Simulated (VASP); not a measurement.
# YB2 in VASP: notebook

The runs below take YB2 through single point, with PBE.

Everything below comes from runs of VASP 6.6.1. Logs are shortened: lines on timing, memory, paths and dates and some standing lists are left out, and cuts for length are marked.

## Step 1: The slab as given

The cell holds a slab with vacuum, 12 atoms: a = 3.304 Å, b = 3.846 Å, c = 22.492 Å, α = 90.00°, β = 90.00°, γ = 90.00°.

## Step 2: Single point, PBE

INCAR

```
PREC     = Accurate       # precision mode
ENCUT    = 400            # plane-wave cutoff, eV
EDIFF    = 1E-7           # SCF threshold, eV
ISMEAR   = 1              # smearing method
SIGMA    = 0.02           # smearing width, eV
LREAL    = F              # projectors in reciprocal space
LASPH    = T              # aspherical terms in the spheres
NELM     = 120            # most SCF steps
ALGO     = Normal         # electronic algorithm
ISIF     = 2              # what is computed and relaxed
LWAVE    = F              # write WAVECAR
LCHARG   = F              # write CHGCAR
LDIPOL   = T            
IDIPOL   = 3            
DIPOL    = 0.5 0.5 0.500
GGA      = PE             # functional
NBANDS   = 54             # bands
LVHAR    = T            
LVACPOTAV= T
```

KPOINTS

```
regular mesh
0
Gamma
  10 9 1
```

POSCAR

```
YB2
1.0
    3.3041995067      0.0000000000      0.0000000000
    0.0000000000      3.8465000000      0.0000000000
    0.0000000000      0.0000000000     22.4922426103
B Y
8 4
Direct
    0.0000000001      0.5000000000      0.2667586378
    0.0000000000      0.5000000000      0.3515736786
    0.5000000001      0.5000000000      0.3939811990
    0.5000000000      0.5000000000      0.4787962398
    0.0000000001      0.5000000000      0.5212037602
    0.0000000000      0.5000000000      0.6060188010
    0.5000000001      0.5000000000      0.6484263214
    0.5000000000      0.5000000000      0.7332413622
    0.5000000000      0.0000000000      0.3091661582
    0.0000000000      0.0000000000      0.4363887194
    0.5000000000      0.0000000000      0.5636112806
    0.0000000000      0.0000000000      0.6908338418
```

Potentials or basis: VASP PAW PBE potentials, release 64 (B, Y_sv).

On the command line:

```console
$ cat potpaw_PBE.64/B/POTCAR potpaw_PBE.64/Y_sv/POTCAR > POTCAR
$ mpirun -np 1 vasp_std > vasp.out
```

OUTCAR:

```text
PREC = Accurate
   ENCUT = 400
   EDIFF = 1E-7
   ISMEAR = 1
   LREAL = F
   LASPH = T
   NELM = 120
   ISIF = 2
   GGA = PE

 Found     30 irreducible k-points:

 Following reciprocal coordinates:
            Coordinates               Weight
  0.000000  0.000000  0.000000      1.000000
  0.100000  0.000000  0.000000      2.000000
  0.200000  0.000000  0.000000      2.000000
  0.300000  0.000000  0.000000      2.000000
  0.400000  0.000000  0.000000      2.000000
  0.500000  0.000000  0.000000      1.000000
   k-points           NKPTS =     30   k-points in BZ     NKDIM =     30   number of bands    NBANDS=     54
   number of dos      NEDOS =    301   number of ions     NIONS =     12
   total plane-waves  NPLWV = 100800
   dimension x,y,z NGX =    24 NGY =   28 NGZ =  150
   dimension x,y,z NGXF=    48 NGYF=   56 NGZF=  300
   ions per type =               8   4
   NGX,Y,Z   is equivalent  to a cutoff of  12.08, 12.10, 11.09 a.u.
   NGXF,Y,Z  is equivalent  to a cutoff of  24.15, 24.20, 22.17 a.u.
 SYSTEM =  unknown system
   PREC   = accura    normal or accurate (medium, high low for compatibility)
   ISTART =      0    job   : 0-new  1-cont  2-samecut
   ICHARG =      2    charge: 1-file 2-atom 10-const
   ISPIN  =      1    spin polarized calculation?
   LNONCOLLINEAR =      F non collinear calculations
   LSORBIT =      F    spin-orbit coupling
   LASPH  =      T    aspherical Exc in radial PAW
   ENCUT  =  400.0 eV  29.40 Ry    5.42 a.u.   5.39  6.27 36.68*2*pi/ulx,y,z
   NELM   =    120;   NELMIN=  2; NELMDL= -5     # of ELM steps
   EDIFF  = 0.1E-06   stopping-criterion for ELM
   LREAL  =      F    real-space projection
   EDIFFG = 0.1E-05   stopping-criterion for IOM
   NSW    =      0    number of steps for IOM
   IBRION =     -1    ionic relax: 0-MD 1-quasi-New 2-CG
   NFREE  =      0    steps in history (QN), initial steepest desc. (CG)
   ISIF   =      2    stress and relaxation
   ISYM   =      2    0-nonsym 1-usesym 2-fastsym
   POTIM  = 0.5000    time-step for ionic-motion
   TEBEG  =    0.0;   TEEND  =   0.0 temperature during run
   PSTRESS=    0.0 pullay stress
   NELECT =      68.0000    total number of electrons
   NUPDOWN=      -1.0000    fix difference up-down
   EMIN   =  10.00;   EMAX   =-10.00  energy-range for DOS
   EFERMI =   0.00;   METHOD = LEGACY
   ISMEAR =     1;   SIGMA  =   0.02  broadening in eV -4-tet -1-fermi 0-gaus
   EFERMI_NEDOS =   21; number of points for ismear=-14 and -15
   IALGO  =     38    algorithm
   IMIX   =      4    mixing-type and parameters
     AMIX     =   0.40;   BMIX     =  1.00
     AMIX_MAG =   1.60;   BMIX_MAG =  1.00
  volume/ion in A,a.u.               =      23.82       160.76
  Fermi-wavevector in a.u.,A,eV,Ry     =   1.014354  1.916851 13.999226  1.028914
  Thomas-Fermi vector in A             =   2.147577
   LORBIT       =      0    0 simple, 1 ext, 2 COOP (PROOUT), +10 PAW based schemes
   GGA     = PE    functional components
   LHFCALC =     F    Hartree Fock is set to
   AEXX    =    0.0000 exact exchange contribution
   IVDW    =     0    specifies the selected vdW correction
   LEPSILON=     F    determine dielectric tensor
   LRPA    =     F    only Hartree local field effects (RPA)
 non-spin polarized calculation
 Methfessel and Paxton  Order N= 1 SIGMA  =   0.02
  energy-cutoff  :      400.00
  volume of cell :      285.87
 maximum number of plane-waves:      5259
 NGX is ok and might be reduce to    24
   NGX = 11   NGY = 13   NGZ = 73

 dipolmoment           0.000000      0.000000      0.000000 electrons x Angstroem

 number of electron      67.9999999 magnetization

 dipolmoment           0.000000      0.000000     -0.000000 electrons x Angstroem

 Free energy of the ion-electron system (eV)
  ---------------------------------------------------
  ext. energy  EPLUGINS =         0.00000000
  ---------------------------------------------------
  free energy    TOTEN  =       -80.29568519 eV

  energy without entropy =      -80.29523030  energy(sigma->0) =      -80.29553356

 E-fermi :  -0.1438     XC(G=0):  -6.7727

 val. band max:       -0.1521752017   @ k =   0.2000   0.1111   0.0000
 cond. band min:      -0.1437584993   @ k =   0.3000   0.4444   0.0000
 fundamental gap:      0.0084167025
 Fermi energy:        -0.1437851485

 k-point     1 :       0.0000    0.0000    0.0000
  band No.  band energies     occupation
      1     -41.4946      2.00000
      2     -41.4933      2.00000
      3     -41.2999      2.00000
      4     -41.2369      2.00000
      5     -21.9687      2.00000
      6     -21.7858      2.00000
[... 38 lines left out ...]
     45       4.6790      0.00000
     46       4.7468      0.00000

 k-point     2 :       0.1000    0.0000    0.0000
  band No.  band energies     occupation
      1     -41.4881      2.00000
      2     -41.4870      2.00000
      3     -41.2928      2.00000
      4     -41.2327      2.00000
      5     -21.9446      2.00000
      6     -21.7799      2.00000
[... 38 lines left out ...]
     45       4.8438      0.00000
     46       4.9008      0.00000

 k-point     3 :       0.2000    0.0000    0.0000
  band No.  band energies     occupation
      1     -41.4711      2.00000
      2     -41.4704      2.00000
      3     -41.2737      2.00000
      4     -41.2221      2.00000
      5     -21.8824      2.00000
      6     -21.7785      2.00000
[... 38 lines left out ...]
     45       4.3387      0.00000
     46       4.9658      0.00000

 k-point     4 :       0.3000    0.0000    0.0000
  band No.  band energies     occupation
      1     -41.4500      2.00000
      2     -41.4497      2.00000
      3     -41.2484      2.00000
      4     -41.2105      2.00000
      5     -21.8563      2.00000
      6     -21.8347      2.00000
[... 38 lines left out ...]
     45       4.2439      0.00000
     46       4.3954      0.00000

 k-point     5 :       0.4000    0.0000    0.0000
  band No.  band energies     occupation
      1     -41.4329      2.00000
      2     -41.4328      2.00000
      3     -41.2245      2.00000
      4     -41.2044      2.00000
      5     -21.9675      2.00000
      6     -21.9528      2.00000
[... 38 lines left out ...]
     45       4.3263      0.00000
     46       5.2593      0.00000

 k-point     6 :       0.5000    0.0000    0.0000
  band No.  band energies     occupation
      1     -41.4263      2.00000
      2     -41.4263      2.00000
      3     -41.2087      2.00000
      4     -41.2087      2.00000
      5     -22.0163      2.00000
      6     -22.0163      2.00000
[... 38 lines left out ...]
     45       4.8184      0.00000
     46       4.8184      0.00000

 [... further k-points ...]

 [bands above 46 left out]

------------------------ aborting loop because EDIFF is reached ----------------------------------------

  FORCE on cell =-STRESS in cart. coord.  units (eV):
  Direction    XX          YY          ZZ          XY          YZ          ZX
  --------------------------------------------------------------------------------------
  -------------------------------------------------------------------------------------
  Total       -2.0023689     -2.2460893     -4.9985406      0.0000000      0.0000000      0.0000000
  in kB      -11.2225077    -12.5884670    -28.0148982      0.0000000      0.0000000      0.0000000
  external PRESSURE =     -17.2752909 kB  Pullay stress =       0.0000000 kB

 VOLUME and BASIS-vectors are now :
 -----------------------------------------------------------------------------
  energy-cutoff  :      400.00
  volume of cell :      285.87
      direct lattice vectors                 reciprocal lattice vectors
     3.304199507  0.000000000  0.000000000     0.302645164  0.000000000  0.000000000
     0.000000000  3.846500000  0.000000000     0.000000000  0.259976602  0.000000000
     0.000000000  0.000000000 22.492242610     0.000000000  0.000000000  0.044459773

 POSITION                                       TOTAL-FORCE (eV/Angst)
 -----------------------------------------------------------------------------------
      0.00000      1.92325      6.00000         0.000000      0.000000      2.480438
      0.00000      1.92325      7.90768         0.000000      0.000000     -0.300368
      1.65210      1.92325      8.86152         0.000000      0.000000      0.202030
      1.65210      1.92325     10.76920         0.000000      0.000000      0.218418
      0.00000      1.92325     11.72304         0.000000      0.000000     -0.218418
      0.00000      1.92325     13.63072         0.000000      0.000000     -0.202030
      1.65210      1.92325     14.58456         0.000000      0.000000      0.300368
      1.65210      1.92325     16.49224         0.000000      0.000000     -2.480438
      1.65210      0.00000      6.95384         0.000000      0.000000     -2.246165
      0.00000      0.00000      9.81536         0.000000      0.000000     -0.341635
      1.65210      0.00000     12.67688         0.000000      0.000000      0.341635
      0.00000      0.00000     15.53840         0.000000      0.000000      2.246165
 -----------------------------------------------------------------------------------
    total drift:                               -0.000000      0.000000     -0.000000

  FREE ENERGIE OF THE ION-ELECTRON SYSTEM (eV)
  ---------------------------------------------------
  free  energy   TOTEN  =       -80.2956851895 eV

  energy  without entropy=      -80.2952303038  energy(sigma->0) =      -80.29553356

 vacuum level on the upper side and lower side of the slab         5.710         5.710
```

Wall time 6.4 min (1 thread of Intel Xeon 6975P-C (Granite Rapids), shared host); peak memory 0.45 GiB.

The run converged, but some of its settings lie outside the range that counts as converged, so its numbers aren't taken as properties of the slab.

Results:

- Free energy: -80.2957 eV
- Largest force: 2.480 eV/Å
- Band gap on the k mesh: none (metal or under the smearing width)
- Work function of the upper face: 5.85 eV
- Work function of the lower face: 5.85 eV

## Step 3: Single point, PBE

This run uses another cell than the first one, of 27.00 Å³/atom, 1.133 times its volume.

INCAR: that of step 2 with these lines changed.

```diff
@@ -4,3 +4,3 @@
 ISMEAR   = 1              # smearing method
-SIGMA    = 0.02           # smearing width, eV
+SIGMA    = 0.1            # smearing width, eV
 LREAL    = F              # projectors in reciprocal space
```

KPOINTS is that of step 2.

POSCAR

```
YB2
1.0
    3.3041995067      0.0000000000      0.0000000000
    0.0000000000      3.8465000000      0.0000000000
    0.0000000000      0.0000000000     25.4922426103
B Y
8 4
Direct
    0.0000000001      0.5000000000      0.2942071482
    0.0000000000      0.5000000000      0.3690409125
    0.5000000001      0.5000000000      0.4064577946
    0.5000000000      0.5000000000      0.4812915589
    0.0000000001      0.5000000000      0.5187084411
    0.0000000000      0.5000000000      0.5935422054
    0.5000000001      0.5000000000      0.6309590875
    0.5000000000      0.5000000000      0.7057928518
    0.5000000000      0.0000000000      0.3316240304
    0.0000000000      0.0000000000      0.4438746768
    0.5000000000      0.0000000000      0.5561253232
    0.0000000000      0.0000000000      0.6683759696
```

Potentials or basis: VASP PAW PBE potentials, release 64 (B, Y_sv).

On the command line:

```console
$ cat potpaw_PBE.64/B/POTCAR potpaw_PBE.64/Y_sv/POTCAR > POTCAR
$ mpirun -np 1 vasp_std > vasp.out
```

It took 9.3 min on 1 thread of Intel Xeon 6975P-C (Granite Rapids), shared host; peak memory 0.47 GiB.

These settings aren't checked as converged: the numbers below hold their error.

Results:

* Free energy: -80.2972 eV
* Largest force: 2.485 eV/Å
* Band gap on the k mesh: none (metal or under the smearing width)
* Work function of the upper face: 5.85 eV
* Work function of the lower face: 5.85 eV

## Step 4: Single point, PBE

This run uses another cell than the first one, of 30.18 Å³/atom, 1.267 times its volume.

INCAR is that of step 3.

KPOINTS is that of step 3.

POSCAR

```
YB2
1.0
    3.3041995067      0.0000000000      0.0000000000
    0.0000000000      3.8465000000      0.0000000000
    0.0000000000      0.0000000000     28.4922426103
B Y
8 4
Direct
    0.0000000001      0.5000000000      0.3158754515
    0.0000000000      0.5000000000      0.3828298328
    0.5000000001      0.5000000000      0.4163070234
    0.5000000000      0.5000000000      0.4832614047
    0.0000000001      0.5000000000      0.5167385953
    0.0000000000      0.5000000000      0.5836929766
    0.5000000001      0.5000000000      0.6171701672
    0.5000000000      0.5000000000      0.6841245485
    0.5000000000      0.0000000000      0.3493526422
    0.0000000000      0.0000000000      0.4497842141
    0.5000000000      0.0000000000      0.5502157859
    0.0000000000      0.0000000000      0.6506473578
```

On the command line:

```console
$ cat potpaw_PBE.64/B/POTCAR potpaw_PBE.64/Y_sv/POTCAR > POTCAR
$ mpirun -np 1 vasp_std > vasp.out
```

Wall time 9.3 min (1 thread of Intel Xeon 6975P-C (Granite Rapids), shared host); peak memory 0.52 GiB.

The run converged, but some of its settings lie outside the range that counts as converged, so its numbers aren't taken as properties of the slab.

What came out:

```yaml
Free_energy: -80.2976 eV
Largest_force: 2.485 eV/Å
Band_gap_on_the_k_mesh: none (metal or under the smearing width)
Work_function_of_the_upper_face: 5.85 eV
Work_function_of_the_lower_face: 5.85 eV
```
